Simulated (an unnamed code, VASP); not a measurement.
# Te2Mo in two plane-wave programs

One calculation is typed for both programs; each brings its own data sets. How far apart do they land? The cell is taken from a series of runs on this material, whose earlier steps may have relaxed, scaled, displaced or heated it; both programs get it as it stands.

Main program and level: unnamed code; plane waves, with VASP 6.6.1 beside it; HF with an exact-exchange share of 1.

## Step 1: The structure

The structure is hexagonal, space group P6_3/mmc (No. 194). Conventional cell: a = 3.518 Å, b = 3.518 Å, c = 13.974 Å, α = 90.00°, β = 90.00°, γ = 120.00°. Nearest to Te lie 3 Mo at 2.72 Å. Nearest to Mo lie 6 Te at 2.72 Å. Farther neighbours and most contacts between anions are not listed.

## Step 2: unnamed code: G0W0 gap, HF with an exact-exchange share of 1

The unnamed code runs on its PAW soft_1 files.

Quasiparticle shifts depend on high empty states and on the cores, so they are the hardest test of two PAW sets.

The input, input.yaml:

```yaml
crystal:
  lattice:
    - [3.5182, 0.0, 0.0]
    - [-1.7591, 3.0468505756, 0.0]
    - [0.0, 0.0, 13.9736]
  atoms:
    - { symbol: Te, position: [0.3333333333, 0.6666666667, 0.621] }
    - { symbol: Te, position: [0.6666666667, 0.3333333333, 0.121] }
    - { symbol: Te, position: [0.3333333333, 0.6666666667, 0.879] }
    - { symbol: Te, position: [0.6666666667, 0.3333333333, 0.379] }
    - { symbol: Mo, position: [0.3333333333, 0.6666666667, 0.25] }
    - { symbol: Mo, position: [0.6666666667, 0.3333333333, 0.75] }
kpoints:
  mp_grid: { grid: [6, 6, 2] }
hamiltonian:
  xc: hf
  pseudopotentials: { kind: paw, paw: { folder: soft_1 } }
scf:
  occupations: { method: fixed }
gw:
  n_empty_bands: 624
  ecut_chi: 150.0
  qp_bands: [v2, c2]
  qp_kpoints: band_edges
  screening: { model: contour_deformation }
```

The run is started by

```sh
dft run input.yaml --threads 3 --pin off --max-ram 92160MiB --backend cuda --events-out ev --progress --plain --runs-dir out --devices 1 --max-vram 13GiB
```

Numbers of over 12 decimals in the logs are rounded to 6 here.

What it wrote:

```text
GPUs: using 1 of 1 available (devices: 1).
Engine: dft, x86_64-unknown-linux-gnu
Pseudopotentials: kind: paw
Pseudopotential: Te, paw, valence charge 16, recommended cutoff 420 eV (normal), soft_1/Te.paw
Pseudopotential: Mo, paw, valence charge 14, recommended cutoff 420 eV (normal), soft_1/Mo.paw
Functional definition: HF
  exchange = exact_x
  correlation = 0
davidson cushion auto → on  (no smearing: the cushion is to keep the highest requested band from converging to the state above it; pin scf.eigensolver.cushion to override)
device memory: the entry about to start is reckoned to put 2.7 GiB on a device that reports 34.3 GiB free (of which the cap on the GPU budget leaves the run 13.0 GiB)
GPU FFT provider: cuFFT
GPU libraries: cuBLAS 13.8.2, cuFFT 12.4.0, cuSOLVER 12.3.4
Crystal: 6 atoms, lattice volume = 149.789 Å³
Basis set: ecut = 420 eV, 2909 PW (Γ)
Bands: 56, of which v1, the nominal top of the filled ones, is band 46 counted from 1 (45 counted from 0)
Symmetry: 24 space group operations
Space group: P63/mmc (ITA 194), of the structure as read, at distance tolerance 5.3e-5 Å
k-points: 14 of 72
Non-local potential: Te, projectors of the file, l = 0: 2, l = 1: 2, l = 2: 2, l = 3: 1
Non-local potential: Mo, projectors of the file, l = 0: 3, l = 1: 2, l = 2: 2, l = 3: 1
PAW form: soft (Blöchl's): semilocal exchange-correlation on the pseudo side does not see the compensation charge
PAW frozen core: Te, regenerated for the run's functional, and the local potential with it (the file was generated under x = pbe(κ = 0.804, μ = 0.219515), c = pbe(β = 0.066725))
PAW frozen core: Mo, regenerated for the run's functional, and the local potential with it (the file was generated under x = pbe(κ = 0.804, μ = 0.219515), c = pbe(β = 0.066725))
PAW one-centre angular grid: Te, 590 points (default); XC on 64 Gauss nodes
PAW one-centre angular grid: Mo, 590 points (default); XC on 64 Gauss nodes
Initial density: superposition of atomic densities (chi_scale 0.1, normalization cell, long waves kept (reshape's long-wave potential 0.01 eV rms))
Initial wavefunctions: pseudopotential atomic-orbital guess
GPU buffer pool allocated for 55296 grid points (all kernels)
GPU transforms: local potential and band sums: pruned to the plane-wave sphere, on 24×24×96
Functional: x = pbe(κ = 0.804, μ = 0.219515), c = none, warm-up for x = 0 pbe(κ = 0.804, μ = 0.219515) + 1 exact, c = none
SCF iter   1: F=—  HF=-37407.618588 eV  |F-HF|=—  |Δ(HF+E_count)|=         —  Δρ=5.79e-2  dr2=7.90e0  ethr=1.00e-1  ⟨swp⟩=5.1  Hψ=2194  notcnv=0
preconditioner: auto → none  [insulator: Δε(μ)=0.757 eV  Ē_g=7.888 eV  n_scr=52 (ndim 8)  ℏωp=18.2 eV  f_vac=0.007]
SCF iter   2: F=—  HF=-37411.398233 eV  |F-HF|=—  |Δ(HF+E_count)|=    3.78e0  Δρ=9.85e-2  dr2=4.95e1  ethr=8.59e-3  ⟨swp⟩=3.9  Hψ=2207  notcnv=0
SCF iter   3: F=—  HF=-37406.810142 eV  |F-HF|=—  |Δ(HF+E_count)|=    4.59e0  Δρ=3.15e-2  dr2=5.33e0  ethr=8.59e-3  ⟨swp⟩=4.1  Hψ=2042  notcnv=0
iter 4 solved again at ethr=3.03e-4 eV; its pass at ethr=5.80e-3 eV (dr2=2.79e-1 eV) is discarded
SCF iter   4: F=—  HF=-37406.240408 eV  |F-HF|=—  |Δ(HF+E_count)|=   5.70e-1  Δρ=1.09e-2  dr2=2.75e-1  ethr=3.03e-4  ⟨swp⟩=2.9  Hψ=3553  notcnv=0
SCF iter   5: F=—  HF=-37406.220158 eV  |F-HF|=—  |Δ(HF+E_count)|=   2.03e-2  Δρ=2.43e-3  dr2=1.32e-2  ethr=2.99e-4  ⟨swp⟩=3.0  Hψ=1926  notcnv=0
SCF iter   6: F=—  HF=-37406.218425 eV  |F-HF|=—  |Δ(HF+E_count)|=   1.73e-3  Δρ=5.44e-4  dr2=2.57e-4  ethr=1.43e-5  ⟨swp⟩=3.2  Hψ=1997  notcnv=0
SCF iter   7: F=—  HF=-37406.218548 eV  |F-HF|=—  |Δ(HF+E_count)|=   1.23e-4  Δρ=3.04e-4  dr2=2.03e-4  ethr=2.79e-7  ⟨swp⟩=4.1  Hψ=2420  notcnv=0
SCF iter   8: F=-37406.218467 eV  HF=-37406.218528 eV  |F-HF|=6.08e-5  |Δ(HF+E_count)|=   2.00e-5  Δρ=1.70e-4  dr2=6.97e-5  ethr=2.21e-7  ⟨swp⟩=2.0  Hψ=1736  notcnv=0
SCF 1 stopped early in 8 iterations: F = -37406.218467 eV  dr2 = 6.97e-5
  greatest PAW one-centre occupation: 0.999 electrons in one spin orbital (limit 2), on the Mo atom at site 5 (counted from 0), in its partial waves of l = 0
device memory: the entry about to start is reckoned to put 3.4 GiB (of the 3.4 GiB reckoned in all, the device holds 0.1 GiB already) on a device that reports 34.6 GiB free (of which the cap on the GPU budget leaves the run 13.0 GiB)
GPU FFT provider: cuFFT
GPU libraries: cuBLAS 13.8.2, cuFFT 12.4.0, cuSOLVER 12.3.4
Initial density: handed on by an earlier stage of this run
Initial wavefunctions: those handed on with the density
GPU buffer pool allocated for 55296 grid points (all kernels)
GPU transforms: local potential and band sums: pruned to the plane-wave sphere, on 24×24×96
Functional: x = 0 pbe(κ = 0.804, μ = 0.219515) + 1 exact, c = none
[...]
Stability not checked: this state was not tested for a lower state beside it, because the functional holds exact exchange (a hybrid, or Hartree-Fock), whose exchange loop this test does not read (fock_operator; see scf.lower_state_search)
Free energy (F): -37478.074300 eV
Frozen-core exchange: fock
Harris-Foulkes:  -37478.074300 eV  (|F-HF|=1.33e-8)
Internal energy: -37478.074300 eV  (E = F + TS)
E sigma→0 (E₀):  -37478.074300 eV
Fermi energy:    11.488356 eV
--- Per-component energies (eV) ---
  E_band       = -1927.129626
  E_kinetic    = 1525.471500
  E_local      = -8720.011034  (includes V_loc(G=0)·N_el)
  E_nonlocal   = 499.483649
  E_hartree    = 4134.737683
  E_xc         = 0.000000
  E_vxc        = 0.000000  (∫ρ·V_xc dr)
  E_exx        = -1210.534444  (= α·E_x^exact, valence–valence)
  E_paw        = -24385.920607  (= ΣΔE_a)
  E_vpaw       = -1080.485670  (= ΣTr[D̂ρ^β])
  E_aug_tail   = 0.000426  (compensation charges beyond the density's cutoff)
  E_ewald      = -9316.621616
  E_core_change = -4.679857  (= ΣΔE_core)
  E_smearing   = -0.000000  (= −TS)
  E_closure    = -0.000000  (closes the sum)
  Σ components = -37478.074300   (vs F -37478.074300, Δ=0.00e0)
--- Band table (eV; the first three rows and the last of 14) ---
  k-point 0: bands = [... 42 lower, 9.7713, 9.7713, 10.2391, 11.2038, 19.5794, 19.5794, 19.7642, 19.7642]
  k-point 1: bands = [... 42 lower, 9.7366, 9.7366, 10.9596, 10.9596, 19.6232, 19.6232, 19.6232, 19.6232]
  k-point 2: bands = [... 42 lower, 9.2608, 9.6731, 10.3807, 10.5486, 18.2510, 18.5574, 18.7225, 18.8183]
  k-point 13: bands = [... 42 lower, 7.8777, 7.8777, 11.3096, 11.3096, 16.7574, 16.7574, 17.9860, 17.9860]
  guard bands above this table: 6 of the run's 56 bands. The solve was not asked for them (output.publish_guard_bands: true or output.eigenvalues: true publishes all)
--- G₀W₀: contour deformation, 6 samples at zero and on the imaginary axis and 2 off it, 72 q-points, 624 empty bands' worth ---
  eigenvalues of the whole cell's RPA ε∞ on this k-mesh (on a slab, of 1 + 4πα/V) = 3.9977, 6.0761, 6.0761; static W/v taken at q = 0 is 0.173997
  bands read: the sum over 670 bands ends inside a degenerate multiplet in 1 slot, whose members it reads at an even weight; the widest, k=0: bands 670 to 671 (counted from 1) at 1/2 each
  gw.qp_kpoints: band_edges: 13 of 14 stored k-points solved, in 2 passes; an edge of the gap read off the rows below is read off those points alone
    valence top: of the k-points left out ik 5 came nearest to being solved in a further pass, in band 45 (counted from 1, as in the quasiparticle table): it holds the edge there only if its correction is more favourable than any solved in that band by at least 0.939 eV; those differ by 0.774 eV
    conduction bottom: of the k-points left out ik 5 came nearest to being solved in a further pass, in band 48 (counted from 1, as in the quasiparticle table): it holds the edge there only if its correction is more favourable than any solved in that band by at least 0.482 eV; those differ by 0.434 eV
    ik  band        ε_KS         Σx   Σc(E_QP)       V_xc       Z   E_QP_lin       E_QP  E_QP is
     0    45     10.2391   -16.6069     1.0070   -16.5864  0.8689    11.2220    11.2256  root
     0    46     11.2038   -18.6363     0.5292   -18.6080  0.8493    11.7038    11.7047  root
     0    47     19.5794   -12.0328    -3.3613   -12.0594  0.8555    16.2886    16.2447  root
     0    48     19.5794   -12.0328    -3.3613   -12.0594  0.8555    16.2886    16.2447  root
     1    45     10.9596   -18.1798     0.6459   -18.1548  0.8527    11.5792    11.5805  root
     1    46     10.9596   -18.1798     0.6459   -18.1548  0.8527    11.5792    11.5805  root
     1    47     19.6232   -11.9874    -3.3649   -12.0124  0.8551    16.3280    16.2833  root
     1    48     19.6232   -11.9874    -3.3649   -12.0124  0.8551    16.3280    16.2833  root
     2    45     10.3807   -16.6727     0.9688   -16.6412  0.8695    11.3149    11.3180  root
     2    46     10.5486   -18.3955     0.6823   -18.3648  0.8480    11.1985    11.2001  root
     2    47     18.2510   -12.1153    -3.3034   -12.1321  0.8520    15.0065    14.9644  root
     2    48     18.5574   -12.2471    -3.3325   -12.2644  0.8485    15.2873    15.2421  root
     3    45     10.5026   -17.9652     0.7577   -17.9346  0.8531    11.2278    11.2297  root
     3    46     10.5026   -17.9652     0.7577   -17.9346  0.8531    11.2278    11.2297  root
     3    47     18.4388   -12.2623    -3.3259   -12.2799  0.8508    15.1741    15.1306  root
     3    48     18.4388   -12.2623    -3.3259   -12.2799  0.8508    15.1741    15.1306  root
     4    45      9.6648   -17.6358     0.9937   -17.6077  0.8546    10.6265    10.6303  root
     4    46      9.8868   -17.8530     0.9376   -17.8261  0.8544    10.7943    10.7975  root
     4    47     17.3039   -12.7860    -3.2411   -12.8009  0.8467    14.1158    14.0776  root
     4    48     17.7122   -13.5355    -3.2892   -13.5634  0.8431    14.4917    14.4510  root
     6    45     10.1408   -16.8653     0.9081   -16.8314  0.8633    11.0122    11.0150  root
     6    46     10.5078   -17.1602     0.8382   -17.1261  0.8637    11.3097    11.3120  root
     6    47     17.5610   -14.8116    -3.4443   -14.8445  0.8332    14.1960    14.1496  root
     6    48     17.6817   -14.7278    -3.4811   -14.7578  0.8330    14.2790    14.2305  root
[...]
12    45     11.1609   -17.3087     0.2992   -17.2584  0.8475    11.4096    11.4099  root
    12    46     11.4884   -17.8748     0.2302   -17.8197  0.8471    11.6634    11.6635  root
    12    47     16.7494   -14.6015    -3.0698   -14.6537  0.8404    13.7613    13.7318  root
    12    48     16.7494   -14.6015    -3.0698   -14.6537  0.8404    13.7613    13.7318  root
    13    45     11.3096   -17.5496     0.2649   -17.4973  0.8474    11.5220    11.5222  root
    13    46     11.3096   -17.5496     0.2649   -17.4973  0.8474    11.5220    11.5222  root
    13    47     16.7574   -14.6008    -3.0717   -14.6532  0.8405    13.7676    13.7380  root
    13    48     16.7574   -14.6008    -3.0717   -14.6532  0.8405    13.7676    13.7380  root
```

The job ended after 2.7 min (1 × NVIDIA H100 80GB HBM3 (shared by up to 6 runs) with 3 threads of AMD EPYC 7R13 (Zen 3), shared host; peak memory 3.2 GiB).

(Continued in part 2 of 2.)

[Lines on the potential files, build, host, timing and source positions are cut from VASP's logs without a mark.]

[Logs are printed without paths, hosts, clocks, repeated set-up lines and the standing remarks that a program may print on its own settings, such as how far it seeks lower states.]

[Hosts, paths, dates, database ids (printed as entryN), source tags and the programs' standing remarks are cut or masked in the printed files.]

[VASP runs that did not converge can be left out without a line of their own.]
